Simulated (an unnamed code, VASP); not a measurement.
# MoSe2: VASP beside the unnamed code

Wanted: the spread between two codes on one cell, functional and k mesh. The cell is taken from a series of runs on this material, whose earlier steps may have relaxed, scaled, displaced or heated it; both programs get it as it stands.

Method: plane waves, with VASP 6.6.1 beside it; LDA, in the unnamed code.

## (1) Starting point

It takes space group R3m (No. 160, trigonal). The conventional cell has a = 3.253 Å, b = 3.253 Å, c = 19.030 Å, α = 90.00°, β = 90.00°, γ = 120.00°. Nearest to Mo lie 6 Se at 2.50 Å. Nearest to Se lie 3 Mo at 2.50 Å. Nearest to Se lie 3 Mo at 2.50 Å. Farther neighbours and most contacts between anions are not listed.

Structure file:

```cif
data_structure
_symmetry_space_group_name_H-M 'R3m:H'
_symmetry_Int_Tables_number 160
_cell_length_a 3.2532
_cell_length_b 3.2532
_cell_length_c 19.0297
_cell_angle_alpha 90.000
_cell_angle_beta 90.000
_cell_angle_gamma 120.000
_cell_volume 174.42
loop_
_atom_site_label
_atom_site_type_symbol
_atom_site_symmetry_multiplicity
_atom_site_Wyckoff_symbol
_atom_site_fract_x
_atom_site_fract_y
_atom_site_fract_z
_atom_site_occupancy
Mo1 Mo 3 a 0.66667 0.33333 0.00018 1
Se1 Se 3 a 0.00000 0.00000 0.24651 1
Se2 Se 3 a 0.33333 0.66667 0.08708 1
```

## (2) VASP: zone-centre phonons, LDA

Second derivatives magnify differences that forces hide, and they need a tight electronic threshold.

Lines of VASP's logs that name or quote its potential files are left out.

File INCAR:

```
SYSTEM = MoSe2
PREC = Accurate
ENCUT = 500
EDIFF = 1E-08
NELM = 120
ISMEAR = -1
SIGMA = 0.1
LREAL = .FALSE.
ALGO = Normal
GGA = CA
NELECT = 26.06
NBANDS = 19
LASPH = .TRUE.
LORBIT = 11
LWAVE = .FALSE.
LCHARG = .FALSE.
ISIF = 2
IBRION = 8
GGA_COMPAT = .FALSE.
KPAR = 2
```

File POSCAR:

```
MoSe2
1.0
    1.6266056441      0.9391213701      6.3432311287
   -1.6266056441      0.9391213701      6.3432311287
    0.0000000000     -1.8782422493      6.3432312013
Mo Se
1 2
Direct
    0.6668466813      0.6668466813      0.6668466813
    0.2465075804      0.2465075804      0.2465075804
    0.4204127382      0.4204127382      0.4204127382
```

File KPOINTS:

```
Automatic mesh
0
Gamma
12 12 12
0 0 0
```

The projector-augmented-wave data sets are Mo_sv and Se (LDA family, release 64).

Run with:

```console
$ mpirun -np 2 vasp_std
```

Numbers of over 12 decimals in the logs are rounded to 6 here.

What it wrote:

```text
[banner, memory and clock lines left out]
running    2 mpi-ranks, on    1 nodes
 distrk:  each k-point on    1 cores,    2 groups
 distr:  one band on    1 cores,    1 groups

 POSCAR found type information on POSCAR MoSe
 POSCAR found :  2 types and       3 ions
 LDA part: xc-table for (Slater(with rela. corr.)+CA(PZ))
 , standard interpolation
 POSCAR, INCAR and KPOINTS ok, starting setup
 FFT: planning ... GRIDC
 FFT: planning ... GRID_SOFT
 FFT: planning ... GRID
 WAVECAR not read
 entering main loop
       N       E                     dE             d eps       ncg     rms          rms(c)
DAV:   1     0.191289204999E+03    0.19129E+03   -0.14358E+04  7734   0.124E+03
DAV:   2    -0.151888529268E+02   -0.20648E+03   -0.20191E+03  8491   0.328E+02
DAV:   3    -0.230639672399E+02   -0.78751E+01   -0.77725E+01  8542   0.591E+01
DAV:   4    -0.231427167778E+02   -0.78750E-01   -0.78687E-01  8420   0.594E+00
DAV:   5    -0.231432828677E+02   -0.56609E-03   -0.56602E-03  8416   0.521E-01BRMIX: very serious problems
 the old and the new charge density differ
 old charge density:    26.00000 new   26.06000
BRMIX: very serious problems
 the old and the new charge density differ
 old charge density:    26.00000 new   26.06000
    0.195E+01
DAV:   6    -0.224880138492E+02    0.65527E+00   -0.66825E+00  8055   0.170E+01    0.531E+00
DAV:   7    -0.222793577192E+02    0.20866E+00   -0.31210E+00  7742   0.107E+01    0.504E+00
DAV:   8    -0.221698496621E+02    0.10951E+00   -0.46023E-01  8381   0.449E+00    0.985E-01
DAV:   9    -0.221687970343E+02    0.10526E-02   -0.21010E-02  8126   0.831E-01    0.359E-01
DAV:  10    -0.221680458373E+02    0.75120E-03   -0.44436E-03  7983   0.495E-01    0.430E-02
DAV:  11    -0.221680483150E+02   -0.24777E-05   -0.23465E-04  8139   0.110E-01    0.326E-02
DAV:  12    -0.221680477833E+02    0.53174E-06   -0.69515E-06  8190   0.183E-02    0.150E-02
DAV:  13    -0.221680489029E+02   -0.11197E-05   -0.14380E-06  7992   0.779E-03    0.642E-03
DAV:  14    -0.221680488479E+02    0.55031E-07   -0.77220E-07  8323   0.595E-03    0.124E-03
DAV:  15    -0.221680488393E+02    0.86106E-08   -0.47547E-08  7642   0.160E-03
   1 F= -.22168049E+02 E0= -.22160355E+02  d E =-.153881E-01
 Linear response reoptimize wavefunctions to high precision
DAV:   1    -0.221680488391E+02    0.17280E-09   -0.62756E-09  8063   0.452E-04
DAV:   2    -0.221680488391E+02    0.00000E+00   -0.11052E-10  4299   0.661E-05
 Linear response DOF=           6
 Linear response progress:
  Degree of freedom:   1/  6
       N       E                     dE             d eps       ncg     rms          rms(c)
RMM:   1    -0.854141703586E+00   -0.85414E+00    0.70718E-02 35539   0.264E+01
RMM:   2    -0.676481658063E+00    0.17766E+00   -0.27019E-01 47607   0.377E+00    0.159E-01
RMM:   3    -0.680670340577E+00   -0.41887E-02   -0.19709E-02 61825   0.863E-01    0.853E-02
RMM:   4    -0.679996624581E+00    0.67372E-03   -0.66026E-04 74248   0.163E-01    0.391E-02
RMM:   5    -0.679811478070E+00    0.18515E-03   -0.10042E-04 74332   0.403E-02    0.578E-03
RMM:   6    -0.679859827544E+00   -0.48349E-04    0.13048E-05 70887   0.132E-02    0.152E-03
RMM:   7    -0.679889054671E+00   -0.29227E-04   -0.98133E-06 71791   0.529E-03    0.758E-04
RMM:   8    -0.679898093255E+00   -0.90386E-05   -0.71275E-06 71954   0.229E-03    0.421E-04
RMM:   9    -0.679894015519E+00    0.40777E-05   -0.45255E-06 71216   0.126E-03    0.620E-05
RMM:  10    -0.679894141341E+00   -0.12582E-06   -0.28565E-07 77527   0.534E-04    0.487E-05
RMM:  11    -0.679895898494E+00   -0.17572E-05   -0.16553E-06 66873   0.342E-04    0.114E-05
RMM:  12    -0.679895636159E+00    0.26233E-06   -0.14356E-07 76337   0.147E-04    0.556E-06
RMM:  13    -0.679895664146E+00   -0.27986E-07   -0.23297E-07 77926   0.776E-05    0.223E-06
RMM:  14    -0.679895671644E+00   -0.74984E-08   -0.12417E-07 76911   0.446E-05    0.187E-06
RMM:  15    -0.679895719056E+00   -0.47412E-07   -0.73415E-08 68838   0.297E-05    0.678E-07
RMM:  16    -0.679895733897E+00   -0.14841E-07   -0.53823E-08 72432   0.191E-05    0.517E-07
RMM:  17    -0.679895752356E+00   -0.18459E-07   -0.22305E-08 65662   0.142E-05    0.641E-08
 first order change of Fermi-energy  -0.20690E-03
 force on displaced ion       1 direction 1 : -18.414   0.006   0.000
 Linear response progress:
  Degree of freedom:   2/  6
       N       E                     dE             d eps       ncg     rms          rms(c)
RMM:   1    -0.973777057377E+00   -0.97378E+00    0.43828E-01  7934   0.268E+01
RMM:   2    -0.795207576613E+00    0.17857E+00   -0.27999E-01 10345   0.352E+00    0.155E-01
RMM:   3    -0.799363731045E+00   -0.41562E-02   -0.20912E-02 12830   0.805E-01    0.778E-02
RMM:   4    -0.798642521786E+00    0.72121E-03   -0.49849E-04 14562   0.146E-01    0.390E-02
RMM:   5    -0.798351218745E+00    0.29130E-03   -0.55004E-05 15175   0.370E-02    0.789E-03
RMM:   6    -0.798355731808E+00   -0.45131E-05   -0.53545E-06 14154   0.115E-02    0.308E-03
RMM:   7    -0.798375509050E+00   -0.19777E-04   -0.84408E-07 13730   0.461E-03    0.173E-03
RMM:   8    -0.798396551800E+00   -0.21043E-04    0.11968E-06 13435   0.300E-03    0.655E-04
RMM:   9    -0.798394287460E+00    0.22643E-05    0.63045E-07 14416   0.923E-04    0.155E-04
RMM:  10    -0.798394843029E+00   -0.55557E-06    0.72313E-07 15789   0.323E-04    0.581E-05
RMM:  11    -0.798395107101E+00   -0.26407E-06    0.24998E-07 15668   0.147E-04    0.998E-06
RMM:  12    -0.798395041642E+00    0.65459E-07    0.10146E-07 16627   0.619E-05    0.440E-06
RMM:  13    -0.798395047831E+00   -0.61881E-08    0.22130E-08 15958   0.313E-05    0.158E-06
 first order change of Fermi-energy  -0.56302E-01
 force on displaced ion       1 direction 3 :   0.000  -0.000 -26.714
 Linear response progress:
  Degree of freedom:   3/  6
       N       E                     dE             d eps       ncg     rms          rms(c)
RMM:   1    -0.777264508857E-01   -0.77726E-01   -0.19525E-02 80989   0.135E+00
RMM:   2    -0.706657370784E-01    0.70607E-02   -0.44598E-03 52205   0.369E-01    0.926E-02
RMM:   3    -0.707686601169E-01   -0.10292E-03   -0.18391E-04 57330   0.604E-02    0.533E-02
RMM:   4    -0.709038964034E-01   -0.13524E-03   -0.37276E-05 56346   0.368E-02    0.808E-03
RMM:   5    -0.708907198985E-01    0.13177E-04   -0.22814E-06 57064   0.781E-03    0.178E-03
RMM:   6    -0.708860386465E-01    0.46813E-05   -0.74503E-09 60540   0.205E-03    0.839E-04
RMM:   7    -0.708860859954E-01   -0.47349E-07    0.74523E-08 56155   0.505E-04    0.165E-04
RMM:   8    -0.708860759345E-01    0.10061E-07    0.11927E-08 59437   0.180E-04    0.613E-05
RMM:   9    -0.708860212271E-01    0.54707E-07    0.90729E-09 57269   0.460E-05    0.299E-05
RMM:  10    -0.708859318455E-01    0.89382E-07    0.51369E-09 58776   0.280E-05    0.257E-06
RMM:  11    -0.708859349059E-01   -0.30604E-08   -0.82924E-10 56542   0.919E-06    0.142E-06
 first order change of Fermi-energy   0.11599E-04
 force on displaced ion       2 direction 1 :  -8.921   0.002  -0.000
 Linear response progress:
  Degree of freedom:   4/  6
       N       E                     dE             d eps       ncg     rms          rms(c)
RMM:   1    -0.118662845760E+00   -0.11866E+00   -0.15515E-03 17976   0.148E+00
RMM:   2    -0.108321344126E+00    0.10342E-01   -0.51027E-03 11540   0.381E-01    0.263E-01
RMM:   3    -0.108212639815E+00    0.10870E-03   -0.44342E-04 11373   0.118E-01    0.211E-01
RMM:   4    -0.108198881936E+00    0.13758E-04   -0.13444E-04 11156   0.690E-02    0.969E-02
RMM:   5    -0.108215210259E+00   -0.16328E-04   -0.45773E-05 11219   0.429E-02    0.803E-03
RMM:   6    -0.108212099743E+00    0.31105E-05   -0.25435E-06 12089   0.101E-02    0.346E-03
RMM:   7    -0.108209281516E+00    0.28182E-05   -0.72992E-07 12151   0.391E-03    0.676E-04
RMM:   8    -0.108209508155E+00   -0.22664E-06   -0.15034E-08 11947   0.813E-04    0.263E-04
RMM:   9    -0.108209611232E+00   -0.10308E-06    0.11486E-09 12803   0.250E-04    0.602E-05
RMM:  10    -0.108209695567E+00   -0.84335E-07   -0.10855E-09 12305   0.700E-05    0.145E-05
RMM:  11    -0.108209704537E+00   -0.89703E-08   -0.17386E-09 12702   0.179E-05    0.416E-06
 first order change of Fermi-energy   0.10763E+01
 force on displaced ion       2 direction 3 :   0.000  -0.000 -15.347
 Linear response progress:
  Degree of freedom:   5/  6
       N       E                     dE             d eps       ncg     rms          rms(c)
RMM:   1    -0.777862323633E-01   -0.77786E-01   -0.19997E-02 81110   0.135E+00
RMM:   2    -0.706564107353E-01    0.71298E-02   -0.47566E-03 52640   0.372E-01    0.924E-02
RMM:   3    -0.707654380022E-01   -0.10903E-03   -0.24276E-04 57567   0.624E-02    0.533E-02
RMM:   4    -0.709041421802E-01   -0.13870E-03   -0.39856E-05 56386   0.374E-02    0.793E-03
RMM:   5    -0.708883983438E-01    0.15744E-04   -0.25687E-06 57424   0.814E-03    0.169E-03
RMM:   6    -0.708843996729E-01    0.39987E-05   -0.43557E-07 60873   0.202E-03    0.829E-04
RMM:   7    -0.708846312135E-01   -0.23154E-06   -0.10893E-07 55646   0.522E-04    0.138E-04
RMM:   8    -0.708846500269E-01   -0.18813E-07   -0.35297E-08 60664   0.170E-04    0.572E-05
RMM:   9    -0.708846164824E-01    0.33544E-07   -0.97699E-09 55794   0.477E-05    0.305E-05
RMM:  10    -0.708845465058E-01    0.69977E-07   -0.37923E-09 57835   0.303E-05    0.273E-06
RMM:  11    -0.708845545080E-01   -0.80022E-08    0.22930E-09 57760   0.117E-05    0.146E-06
 first order change of Fermi-energy   0.28201E-05
 force on displaced ion       3 direction 1 :  -8.929   0.000   0.000
 Linear response progress:
  Degree of freedom:   6/  6
       N       E                     dE             d eps       ncg     rms          rms(c)
RMM:   1    -0.118783539120E+00   -0.11878E+00   -0.21949E-03 17984   0.149E+00
RMM:   2    -0.108323493568E+00    0.10460E-01   -0.50790E-03 11434   0.383E-01    0.264E-01
RMM:   3    -0.108214002658E+00    0.10949E-03   -0.42975E-04 11342   0.118E-01    0.212E-01
RMM:   4    -0.108196644931E+00    0.17358E-04   -0.13733E-04 11180   0.685E-02    0.983E-02
RMM:   5    -0.108212765872E+00   -0.16121E-04   -0.46363E-05 11226   0.428E-02    0.806E-03
RMM:   6    -0.108209700500E+00    0.30654E-05   -0.20579E-06 12078   0.101E-02    0.344E-03
RMM:   7    -0.108207129333E+00    0.25712E-05   -0.42289E-07 12227   0.386E-03    0.675E-04
RMM:   8    -0.108207289229E+00   -0.15990E-06   -0.35772E-08 11910   0.818E-04    0.248E-04
RMM:   9    -0.108207368337E+00   -0.79108E-07    0.10040E-09 12826   0.243E-04    0.617E-05
RMM:  10    -0.108207463467E+00   -0.95130E-07   -0.21862E-09 12294   0.696E-05    0.127E-05
RMM:  11    -0.108207470017E+00   -0.65506E-08    0.95634E-10 12625   0.178E-05    0.430E-06
 first order change of Fermi-energy  -0.10198E+01
 force on displaced ion       3 direction 3 :   0.000  -0.000 -15.636
 Linear response finished
```

Hardware: 2 MPI ranks of Intel Xeon Platinum 8259CL at 2.50GHz (Skylake/Cascade Lake), shared host.

OUTCAR, selected parts (step 2):

```text
NELECT = 26.06

 ion  position               nearest neighbor table
   1  0.667  0.667  0.667-   3 2.50   3 2.50   3 2.50   2 2.50   2 2.50   2 2.50
   2  0.247  0.247  0.247-   1 2.50   1 2.50   1 2.50
   3  0.420  0.420  0.420-   1 2.50   1 2.50   1 2.50

  LATTYP: Found a trigonal (rhomboedric) cell.
 ALAT       =     6.6154649135
 COS(alpha) =     0.8790867750

 Subroutine GETGRP returns: Found  6 space group operations
 (whereof  6 operations were pure point group operations)

The static configuration has the point symmetry C_3v.

 Found    189 irreducible k-points:

   k-points           NKPTS =    189   k-points in BZ     NKDIM =    189   number of bands    NBANDS=     19

   dimension x,y,z NGX =    48 NGY =   48 NGZ =   48
   dimension x,y,z NGXF=    96 NGYF=   96 NGZF=   96

   ENCUT  =  500.0 eV  36.75 Ry    6.06 a.u.  12.06 12.06 12.06*2*pi/ulx,y,z

 k-points in reciprocal lattice and weights: Automatic mesh
   0.00000000  0.00000000  0.00000000       0.001
   0.08333333 -0.00000000 -0.00000000       0.003
   0.16666667 -0.00000000 -0.00000000       0.003
   0.25000000 -0.00000000 -0.00000000       0.003
   0.33333333 -0.00000000 -0.00000000       0.003
   0.41666667 -0.00000000 -0.00000000       0.003
   0.50000000 -0.00000000 -0.00000000       0.002
   0.08333333  0.08333333 -0.00000000       0.003
   0.16666667  0.08333333 -0.00000000       0.007
[...]
-0.41666667  0.50000000  0.41666667       0.003
   0.50000000  0.50000000  0.50000000       0.001

 average (electrostatic) potential at core
       1 -74.9040       2 -57.6328       3 -57.6304

  Total        0.8972806      0.8972806      1.1916887      0.0000000      0.0000000      0.0000000
  in kB       24.7270983     24.7270983     32.8403448      0.0000000      0.0000002      0.0000000
  external PRESSURE =      27.4315138 kB  Pullay stress =       0.0000000 kB

  energy-cutoff  :      500.00
  volume of cell :       58.14
      direct lattice vectors                 reciprocal lattice vectors
     1.626605644  0.939121370  6.343231129     0.307388581  0.177470881  0.052549449
    -1.626605644  0.939121370  6.343231129    -0.307388581  0.177470881  0.052549449
     0.000000000 -1.878242249  6.343231201     0.000000000 -0.354941758  0.052549463

 POSITION                                       TOTAL-FORCE (eV/Angst)
 -----------------------------------------------------------------------------------
      0.00000      0.00000     12.68989         0.000000      0.000000      0.003999
      0.00000      0.00000      4.69096         0.000000     -0.000000     -0.144334
      0.00000      0.00000      8.00033         0.000000      0.000000      0.140335
 -----------------------------------------------------------------------------------
    total drift:                                0.000000      0.000000      0.000049

 Eigenvectors and eigenvalues of the dynamical matrix
 ----------------------------------------------------

   1 f  =   10.458245 THz    65.711094 2PiTHz  348.849516 cm-1    43.251808 meV
             X         Y         Z           dx          dy          dz
      0.000000  0.000000 12.689888     0.000000   -0.000000   -0.788756
      0.000000  0.000000  4.690964    -0.000000    0.000000    0.425164
      0.000000  0.000000  8.000326    -0.000000    0.000000    0.443959

   2 f  =    8.684871 THz    54.568655 2PiTHz  289.696121 cm-1    35.917725 meV
             X         Y         Z           dx          dy          dz
      0.000000  0.000000 12.689888    -0.788686   -0.000001    0.000000
      0.000000  0.000000  4.690964     0.434446    0.000000   -0.000000
      0.000000  0.000000  8.000326     0.435008    0.000000   -0.000000

   3 f  =    8.684871 THz    54.568655 2PiTHz  289.696121 cm-1    35.917725 meV
             X         Y         Z           dx          dy          dz
      0.000000  0.000000 12.689888     0.000001   -0.788686    0.000000
      0.000000  0.000000  4.690964    -0.000000    0.434446   -0.000000
      0.000000  0.000000  8.000326    -0.000000    0.435008   -0.000000

   4 f  =    7.387696 THz    46.418265 2PiTHz  246.427022 cm-1    30.553043 meV
             X         Y         Z           dx          dy          dz
      0.000000  0.000000 12.689888    -0.000000   -0.000000   -0.010484
      0.000000  0.000000  4.690964     0.000000    0.000000    0.712819
      0.000000  0.000000  8.000326    -0.000000   -0.000000   -0.701270

   5 f  =    5.171520 THz    32.493620 2PiTHz  172.503349 cm-1    21.387680 meV
             X         Y         Z           dx          dy          dz
      0.000000  0.000000 12.689888    -0.000305    0.000000    0.000000
      0.000000  0.000000  4.690964     0.707287   -0.000002    0.000000
      0.000000  0.000000  8.000326    -0.706926    0.000002   -0.000000

   6 f  =    5.171520 THz    32.493620 2PiTHz  172.503349 cm-1    21.387680 meV
             X         Y         Z           dx          dy          dz
      0.000000  0.000000 12.689888     0.000000    0.000305   -0.000000
      0.000000  0.000000  4.690964    -0.000002   -0.707287    0.000000
      0.000000  0.000000  8.000326     0.000002    0.706926   -0.000000

   7 f/i=    0.000453 THz     0.002845 2PiTHz    0.015102 cm-1     0.001872 meV
             X         Y         Z           dx          dy          dz
      0.000000  0.000000 12.689888     0.095313    0.607363   -0.000000
      0.000000  0.000000  4.690964     0.086457    0.550933   -0.000000
      0.000000  0.000000  8.000326     0.086460    0.550952   -0.000000

   8 f/i=    0.000453 THz     0.002845 2PiTHz    0.015102 cm-1     0.001872 meV
             X         Y         Z           dx          dy          dz
      0.000000  0.000000 12.689888    -0.607363    0.095313   -0.000000
      0.000000  0.000000  4.690964    -0.550933    0.086457   -0.000000
      0.000000  0.000000  8.000326    -0.550952    0.086460   -0.000000

   9 f/i=    0.001841 THz     0.011569 2PiTHz    0.061421 cm-1     0.007615 meV
             X         Y         Z           dx          dy          dz
      0.000000  0.000000 12.689888     0.000000    0.000000    0.614617
      0.000000  0.000000  4.690964     0.000000    0.000000    0.557785
      0.000000  0.000000  8.000326     0.000000    0.000000    0.557783

 ELASTIC MODULI CONTR FROM IONIC RELAXATION (kBar)
 Direction    XX          YY          ZZ          XY          YZ          ZX
 --------------------------------------------------------------------------------
 XX        -418.4354   -249.0446   -866.6725      0.0000     17.2664      0.0000
 YY        -249.0446   -418.4354   -866.6725      0.0000    -17.2665     -0.0000
 ZZ        -866.6725   -866.6725  -2250.6182      0.0000      0.0000     -0.0000
 XY           0.0000      0.0000      0.0000    -84.6954     -0.0000     15.8242
 YZ          17.2664    -17.2665      0.0000     -0.0000  -1139.1674     -0.0000
 ZX           0.0000     -0.0000     -0.0000     15.8242     -0.0000  -1106.3509
 --------------------------------------------------------------------------------
```

This run has no spin polarisation, so a moment on Mo, if there is one, isn't seen. The cell is charged against a uniform background.

(Continued in part 2 of 2.)

[Lines on the potential files, build, host, timing and source positions are cut from VASP's logs without a mark.]

[Logs are printed without paths, hosts, clocks, repeated set-up lines and the standing remarks that a program may print on its own settings, such as how far it seeks lower states.]

[Hosts, paths, dates, database ids (printed as entryN), source tags and the programs' standing remarks are cut or masked in the printed files.]

[VASP runs that did not converge can be left out without a line of their own.]
